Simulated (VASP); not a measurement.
# FeNiPt2 (P4/mmm) in VASP: a series of runs

FeNiPt2 is run at these levels: PBEsol; tasks: single point.

Program: VASP 6.6.1. These are calculated values, not measurements. Logs are shortened: lines on timing, memory, paths and dates and some standing lists are left out, and cuts for length are marked.

### 1 The cell of the first run

Symmetry: P4/mmm, No. 123, tetragonal system. The conventional cell has a = 3.458 Å, b = 3.458 Å, c = 3.262 Å, α = 90.00°, β = 90.00°, γ = 90.00°. Fe (site symmetry 4/mmm) has 8 Pt at 2.38 Å and 4 Ni at 2.45 Å within 3.1 Å. Within 3.1 Å of Ni (site symmetry 4/mmm) lie 8 Pt at 2.38 Å and 4 Fe at 2.45 Å. Pt (site symmetry mmm) has 4 Fe at 2.38 Å and 4 Ni at 2.38 Å and 4 Pt at 2.45 Å within 3.1 Å.

### 2 Single point, PBEsol, collinear spin, ferromagnetic start (9.75 Å³/atom)

INCAR reads:

```
SYSTEM = FeNiPt2
PREC = Accurate ; ENCUT = 520
EDIFF = 1E-7 ; ISMEAR = -1
SIGMA = 0.03 ; LREAL = .False.
LASPH = .True. ; NELM = 150
ALGO = Normal ; ISIF = 2
LWAVE = .False. ; LCHARG = .False.
ISPIN = 2 ; MAGMOM = 3 1.5 0.6 0.6
LORBIT = 11 ; LMAXMIX = 4
GGA = PS ; NBANDS = 31
```

KPOINTS reads:

```
Automatic mesh
0
Gamma
  8 8 8
  0 0 0
```

POSCAR reads:

```
FeNiPt2
1.0
    3.4577742845      0.0000000000      0.0000000000
    0.0000000000      3.4577742845      0.0000000000
    0.0000000000      0.0000000000      3.2621284682
Fe Ni Pt
1 1 2
Direct
    0.0000000000      0.0000000000      0.0000000000
    0.5000000000      0.5000000000      0.0000000000
    0.5000000000      0.0000000000      0.5000000000
    0.0000000000      0.5000000000      0.5000000000
```

Potentials or basis: VASP PAW PBE potentials, release 64 (Fe, Ni, Pt).

The run is started by

```sh
$ cat potpaw_PBE.64/Fe/POTCAR potpaw_PBE.64/Ni/POTCAR potpaw_PBE.64/Pt/POTCAR > POTCAR
$ mpirun -np 1 vasp_std > vasp.out
```

OUTCAR:

```text
SYSTEM = FeNiPt2
   PREC = Accurate
   ENCUT = 520
   EDIFF = 1E-7
   ISMEAR = -1
   LREAL = .False.
   LASPH = .True.
   NELM = 150
   ISIF = 2
   ISPIN = 2
   LORBIT = 11
   GGA = PS

 ion  position               nearest neighbor table
   1  0.000  0.000  0.000-   3 2.38   4 2.38   3 2.38   4 2.38   4 2.38   4 2.38   3 2.38   3 2.38
                             2 2.45   2 2.45   2 2.45   2 2.45
   2  0.500  0.500  0.000-   3 2.38   4 2.38   3 2.38   4 2.38   3 2.38   3 2.38   4 2.38   4 2.38
                             1 2.45   1 2.45   1 2.45   1 2.45
   3  0.500  0.000  0.500-   1 2.38   2 2.38   1 2.38   2 2.38   2 2.38   2 2.38   1 2.38   1 2.38
                             4 2.45   4 2.45   4 2.45   4 2.45
   4  0.000  0.500  0.500-   1 2.38   2 2.38   1 2.38   2 2.38   1 2.38   1 2.38   2 2.38   2 2.38
                             3 2.45   3 2.45   3 2.45   3 2.45

  LATTYP: Found a simple tetragonal cell.
 ALAT       =     3.4577742845
 C/A-ratio  =     0.9434185692

  Lattice vectors:

 A1 = (   3.4577742845,   0.0000000000,   0.0000000000)
 A2 = (   0.0000000000,   3.4577742845,   0.0000000000)
 A3 = (   0.0000000000,   0.0000000000,   3.2621284682)

Analysis of symmetry for initial positions (statically):
=====================================================================
 Subroutine PRICEL returns:
 Original cell was already a primitive cell.

 Routine SETGRP: Setting up the symmetry group for a
 simple tetragonal supercell.

 Subroutine GETGRP returns: Found 16 space group operations
 (whereof 16 operations were pure point group operations)
 out of a pool of 16 trial point group operations.

The static configuration has the point symmetry D_4h.

Analysis of symmetry for dynamics (positions and initial velocities):
=====================================================================
 Subroutine PRICEL returns:
 Original cell was already a primitive cell.

 Routine SETGRP: Setting up the symmetry group for a
 simple tetragonal supercell.

 Subroutine GETGRP returns: Found 16 space group operations
 (whereof 16 operations were pure point group operations)
 out of a pool of 16 trial point group operations.

The dynamic configuration has the point symmetry D_4h.

Analysis of structural, dynamic, and magnetic symmetry:
=====================================================================
 Subroutine PRICEL returns:
 Original cell was already a primitive cell.

 Routine SETGRP: Setting up the symmetry group for a
 simple tetragonal supercell.

 Subroutine GETGRP returns: Found 16 space group operations
 (whereof 16 operations were pure point group operations)
 out of a pool of 16 trial point group operations.

The overall configuration has the point symmetry D_4h.

 Subroutine INISYM returns: Found 16 space group operations
 (whereof 16 operations are pure point group operations),
 and found     1 'primitive' translations

----------------------------------------------------------------------------------------

                                     Primitive cell

  volume of cell :      39.0027

  direct lattice vectors                    reciprocal lattice vectors
     3.457774285  0.000000000  0.000000000     0.289203377  0.000000000  0.000000000
     0.000000000  3.457774285  0.000000000     0.000000000  0.289203377  0.000000000
     0.000000000  0.000000000  3.262128468     0.000000000  0.000000000  0.306548320

  length of vectors
     3.457774285  3.457774285  3.262128468     0.289203377  0.289203377  0.306548320

  position of ions in fractional coordinates (direct lattice)
     0.000000000  0.000000000  0.000000000
     0.500000000  0.500000000  0.000000000
     0.500000000  0.000000000  0.500000000
     0.000000000  0.500000000  0.500000000

  ion indices of the primitive-cell ions
   primitive index   ion index
                 1           1
                 2           2
                 3           3
                 4           4

----------------------------------------------------------------------------------------

 KPOINTS: Automatic mesh

Automatic generation of k-mesh.
 Grid dimensions read from file:
 generate k-points for:    8    8    8

 Generating k-lattice:

  Cartesian coordinates                     Fractional coordinates (reciprocal lattice)
     0.036150422  0.000000000  0.000000000     0.125000000  0.000000000  0.000000000
     0.000000000  0.036150422  0.000000000     0.000000000  0.125000000  0.000000000
     0.000000000  0.000000000  0.038318540     0.000000000  0.000000000  0.125000000

  Length of vectors
     0.036150422  0.036150422  0.038318540

  Shift w.r.t. Gamma in fractional coordinates (k-lattice)
     0.000000000  0.000000000  0.000000000

 Subroutine IBZKPT returns following result:
 ===========================================

 Found     75 irreducible k-points:

 Following reciprocal coordinates:
            Coordinates               Weight
  0.000000  0.000000  0.000000      1.000000
  0.125000  0.000000  0.000000      4.000000
  0.250000  0.000000  0.000000      4.000000
  0.375000  0.000000  0.000000      4.000000
  0.500000  0.000000  0.000000      2.000000
  0.125000  0.125000  0.000000      4.000000
[... 16 lines left out ...]
  0.375000  0.125000  0.125000     16.000000
  0.500000  0.125000  0.125000      8.000000
 [... further k-points ...]
   k-points           NKPTS =     75   k-points in BZ     NKDIM =     75   number of bands    NBANDS=     31
   number of dos      NEDOS =    301   number of ions     NIONS =      4
   total plane-waves  NPLWV =  18816
   dimension x,y,z NGX =    28 NGY =   28 NGZ =   24
   dimension x,y,z NGXF=    56 NGYF=   56 NGZF=   48
   ions per type =               1   1   2
   NGX,Y,Z   is equivalent  to a cutoff of  13.46, 13.46, 12.23 a.u.
   NGXF,Y,Z  is equivalent  to a cutoff of  26.92, 26.92, 24.46 a.u.
 SYSTEM =  FeNiPt2
   PREC   = accura    normal or accurate (medium, high low for compatibility)
   ISTART =      0    job   : 0-new  1-cont  2-samecut
   ICHARG =      2    charge: 1-file 2-atom 10-const
   ISPIN  =      2    spin polarized calculation?
   LNONCOLLINEAR =      F non collinear calculations
   LSORBIT =      F    spin-orbit coupling
   LASPH  =      T    aspherical Exc in radial PAW
   ENCUT  =  520.0 eV  38.22 Ry    6.18 a.u.   6.43  6.43  6.07*2*pi/ulx,y,z
   NELM   =    150;   NELMIN=  2; NELMDL= -5     # of ELM steps
   EDIFF  = 0.1E-06   stopping-criterion for ELM
   LREAL  =      F    real-space projection
   EDIFFG = 0.1E-05   stopping-criterion for IOM
   NSW    =      0    number of steps for IOM
   IBRION =     -1    ionic relax: 0-MD 1-quasi-New 2-CG
   NFREE  =      0    steps in history (QN), initial steepest desc. (CG)
   ISIF   =      2    stress and relaxation
   ISYM   =      2    0-nonsym 1-usesym 2-fastsym
   POTIM  = 0.5000    time-step for ionic-motion
   TEBEG  =    0.0;   TEEND  =   0.0 temperature during run
   PSTRESS=    0.0 pullay stress
   NELECT =      38.0000    total number of electrons
   NUPDOWN=      -1.0000    fix difference up-down
   EMIN   =  10.00;   EMAX   =-10.00  energy-range for DOS
   EFERMI =   0.00;   METHOD = LEGACY
   ISMEAR =    -1;   SIGMA  =   0.03  broadening in eV -4-tet -1-fermi 0-gaus
   EFERMI_NEDOS =   21; number of points for ismear=-14 and -15
   IALGO  =     38    algorithm
   IMIX   =      4    mixing-type and parameters
     AMIX     =   0.40;   BMIX     =  1.00
     AMIX_MAG =   1.60;   BMIX_MAG =  1.00
  volume/ion in A,a.u.               =       9.75        65.80
  Fermi-wavevector in a.u.,A,eV,Ry     =   1.622948  3.066927 35.837201  2.633960
  Thomas-Fermi vector in A             =   2.716478
   LORBIT       =     11    0 simple, 1 ext, 2 COOP (PROOUT), +10 PAW based schemes
   GGA     = PS    functional components
   LHFCALC =     F    Hartree Fock is set to
   AEXX    =    0.0000 exact exchange contribution
   IVDW    =     0    specifies the selected vdW correction
   LEPSILON=     F    determine dielectric tensor
   LRPA    =     F    only Hartree local field effects (RPA)
 spin polarized calculation
  energy-cutoff  :      520.00
  volume of cell :       39.00
 maximum number of plane-waves:      1076
 NGX is ok and might be reduce to    28
   NGX = 13   NGY = 13   NGZ = 13

 number of electron      37.9999997 magnetization       2.4694301

 Free energy of the ion-electron system (eV)
  ---------------------------------------------------
  ext. energy  EPLUGINS =         0.00000000
  ---------------------------------------------------
  free energy    TOTEN  =       -25.03524343 eV

  energy without entropy =      -25.02391119  energy(sigma->0) =      -25.02957731

 E-fermi :  15.3130     XC(G=0): -15.3103

 val. band max:       15.3127832789   @ k =   0.2500   0.1250   0.5000
 cond. band min:      15.3148113189   @ k =   0.1250   0.1250   0.2500
 fundamental gap:      0.0020280400
 Fermi energy:        15.3130356768

 spin component 1

 k-point     1 :       0.0000    0.0000    0.0000
  band No.  band energies     occupation
      1       2.3548      1.00000
      2       4.5505      1.00000
      3       5.5986      1.00000
      4       5.6939      1.00000
      5       6.7663      1.00000
      6       6.7663      1.00000
[... 805 lines left out ...]
     30      31.0101      0.00000
     31      33.3125      0.00000

 [... further k-points ...]

 spin component 2

 k-point     1 :       0.0000    0.0000    0.0000
  band No.  band energies     occupation
      1       2.4388      1.00000
      2       4.7409      1.00000
      3       5.7878      1.00000
      4       5.9003      1.00000
      5       7.0578      1.00000
      6       7.0578      1.00000
[... 805 lines left out ...]
     30      31.3917      0.00000
     31      33.4801      0.00000

 [... further k-points ...]
[... 5 lines left out ...]
  --------------------------------------------------------------------------------------
  -------------------------------------------------------------------------------------
  Total       35.8576825     35.8576825     34.2151163      0.0000000     -0.0000000      0.0000000
  in kB     1472.9854591   1472.9854591   1405.5110452      0.0000000     -0.0000000      0.0000000
  external PRESSURE =    1450.4939878 kB  Pullay stress =       0.0000000 kB

 VOLUME and BASIS-vectors are now :
 -----------------------------------------------------------------------------
  energy-cutoff  :      520.00
  volume of cell :       39.00
      direct lattice vectors                 reciprocal lattice vectors
     3.457774285  0.000000000  0.000000000     0.289203377  0.000000000  0.000000000
     0.000000000  3.457774285  0.000000000     0.000000000  0.289203377  0.000000000
     0.000000000  0.000000000  3.262128468     0.000000000  0.000000000  0.306548320

 POSITION                                       TOTAL-FORCE (eV/Angst)
 -----------------------------------------------------------------------------------
      0.00000      0.00000      0.00000         0.000000      0.000000      0.000000
      1.72889      1.72889      0.00000         0.000000      0.000000      0.000000
      1.72889      0.00000      1.63106         0.000000      0.000000      0.000000
      0.00000      1.72889      1.63106         0.000000      0.000000      0.000000
 -----------------------------------------------------------------------------------
    total drift:                                0.000000      0.000000      0.000000

  FREE ENERGIE OF THE ION-ELECTRON SYSTEM (eV)
  ---------------------------------------------------
  free  energy   TOTEN  =       -25.0352434337 eV

  energy  without entropy=      -25.0239111938  energy(sigma->0) =      -25.02957731

 total charge

# of ion       s       p       d       tot
------------------------------------------
    1        0.576   0.810   6.659   8.045
    2        0.610   0.865   8.614  10.089
    3        0.913   1.158   8.372  10.444
    4        0.913   1.158   8.372  10.444
--------------------------------------------------
tot          3.012   3.991  32.018  39.021

 magnetization (x)

# of ion       s       p       d       tot
------------------------------------------
    1        0.004   0.014   1.497   1.515
    2       -0.007  -0.019   0.529   0.503
    3       -0.006  -0.025   0.221   0.190
    4       -0.006  -0.025   0.221   0.190
--------------------------------------------------
tot         -0.015  -0.055   2.468   2.398
```

Wall time 2.1 min (1 thread of Intel Xeon 8259CL, shared host); peak memory 0.28 GiB.

What came out:

```yaml
Free_energy: -25.0352 eV
Pressure: 145.0 GPa
Net_moment: 2.47 μB per cell
Site_moments: Fe +1.51; Ni +0.50; Pt +0.19 μB
```

Levels at points of the mesh, in eV from the Fermi level:
Spin up:
```
           k point  band 17  band 18  band 19  band 20  band 21  band 22  band 23  band 24
(0.00, 0.00, 0.00)     0.04     0.55     1.02     1.02     1.39     1.39     1.42     2.90
(0.50, 0.00, 0.00)    -2.00    -1.77    -1.32    -0.67     0.00     1.01     8.73     9.09
(0.50, 0.50, 0.00)    -2.28    -2.06    -2.00    -2.00     0.98     1.03     3.58     3.58
(0.00, 0.00, 0.50)    -2.25    -1.96    -1.29    -1.02    -0.61     1.43     9.06     9.06
(0.50, 0.00, 0.50)    -2.16    -2.09    -1.67    -1.50     1.54     2.47     2.59     3.30
(0.50, 0.50, 0.50)    -0.76    -0.55    -0.36    -0.36     0.02     0.44     0.44     0.80
```
Spin down:
```
           k point  band 14  band 15  band 16  band 17  band 18  band 19  band 20  band 21  band 22  band 23
(0.00, 0.00, 0.00)     0.56     0.56     0.96     1.04     1.37     1.50     1.50     1.59     2.04     2.04
(0.50, 0.00, 0.00)    -2.06    -1.98    -0.93    -0.90    -0.61    -0.59     0.54     0.67     2.04     9.12
(0.50, 0.50, 0.00)    -3.19    -2.33    -2.22    -2.07    -0.95    -0.95    -0.89     2.00     2.30     3.75
(0.00, 0.00, 0.50)    -2.22    -2.11    -1.28    -1.28    -0.86    -0.43    -0.36     0.87     1.61     9.38
(0.50, 0.00, 0.50)    -3.39    -2.24    -1.85    -1.57    -0.62    -0.59     0.05     1.99     2.90     3.35
(0.50, 0.50, 0.50)    -1.31    -1.31    -0.93     0.14     0.14     0.42     0.58     0.93     1.23     1.23
```

Caveat: the stress differs along the axes, from 141 to 147 GPa; the PAW data sets were made with another functional, which shifts forces and pressure a little; spin-orbit coupling is left out, which moves the levels of the heavy elements.

[end of part 1 of 2]
